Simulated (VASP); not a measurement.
The system is VOs.

```xyz
2
Lattice="2.7634 0.0000 0.0000 -1.3817 2.3932 0.0000 0.0000 0.0000 4.2580" Properties=species:S:1:pos:R:3 pbc="T T T"
Os    0.0000    0.0000    2.1290
V     1.3817    0.7977    0.0000
```

The cell comes from a database or a generator and needn't be the stable form of this composition.

Base run:

| Property | Result |
| --- | --- |
| Program | VASP 6.6.1 |
| Functional | PBE |
| Potentials or basis | VASP PAW PBE potentials, release 64 (Os, V_sv) |
| Cutoff | 600 eV |
| k mesh | 8 × 8 × 5 |
| Occupations | fermi-dirac, width 0.05 eV |
| Spin | collinear spin, ferromagnetic start |
| Starting moments | [1.0, 2.0] μB |

Its results: pressure -0.8 GPa; net moment 0.63 μB per cell; site moments Os -0.02; V +0.56 μB.

**Question.** The run is repeated on the same cell with these changes: potentials or basis from VASP PAW PBE potentials, release 64 (Os, V_sv) to VASP PAW PBE potentials, release 64 (Os, V); valence electrons from 21 to 13. What comes out?

**Answer.** Pressure -2.6 GPa; net moment 0.63 μB per cell; site moments Os -0.03; V +0.63 μB.

Cost: of two timed runs behind this (PBE band structure; inputs of 2 atoms), the shorter took 78 s of wall time and the longer 89 s, on one MPI rank of Intel Xeon Platinum 8559C (Emerald Rapids). Launch command: `mpirun -np 1 vasp_std > vasp.out`. The hosts were shared with other jobs.
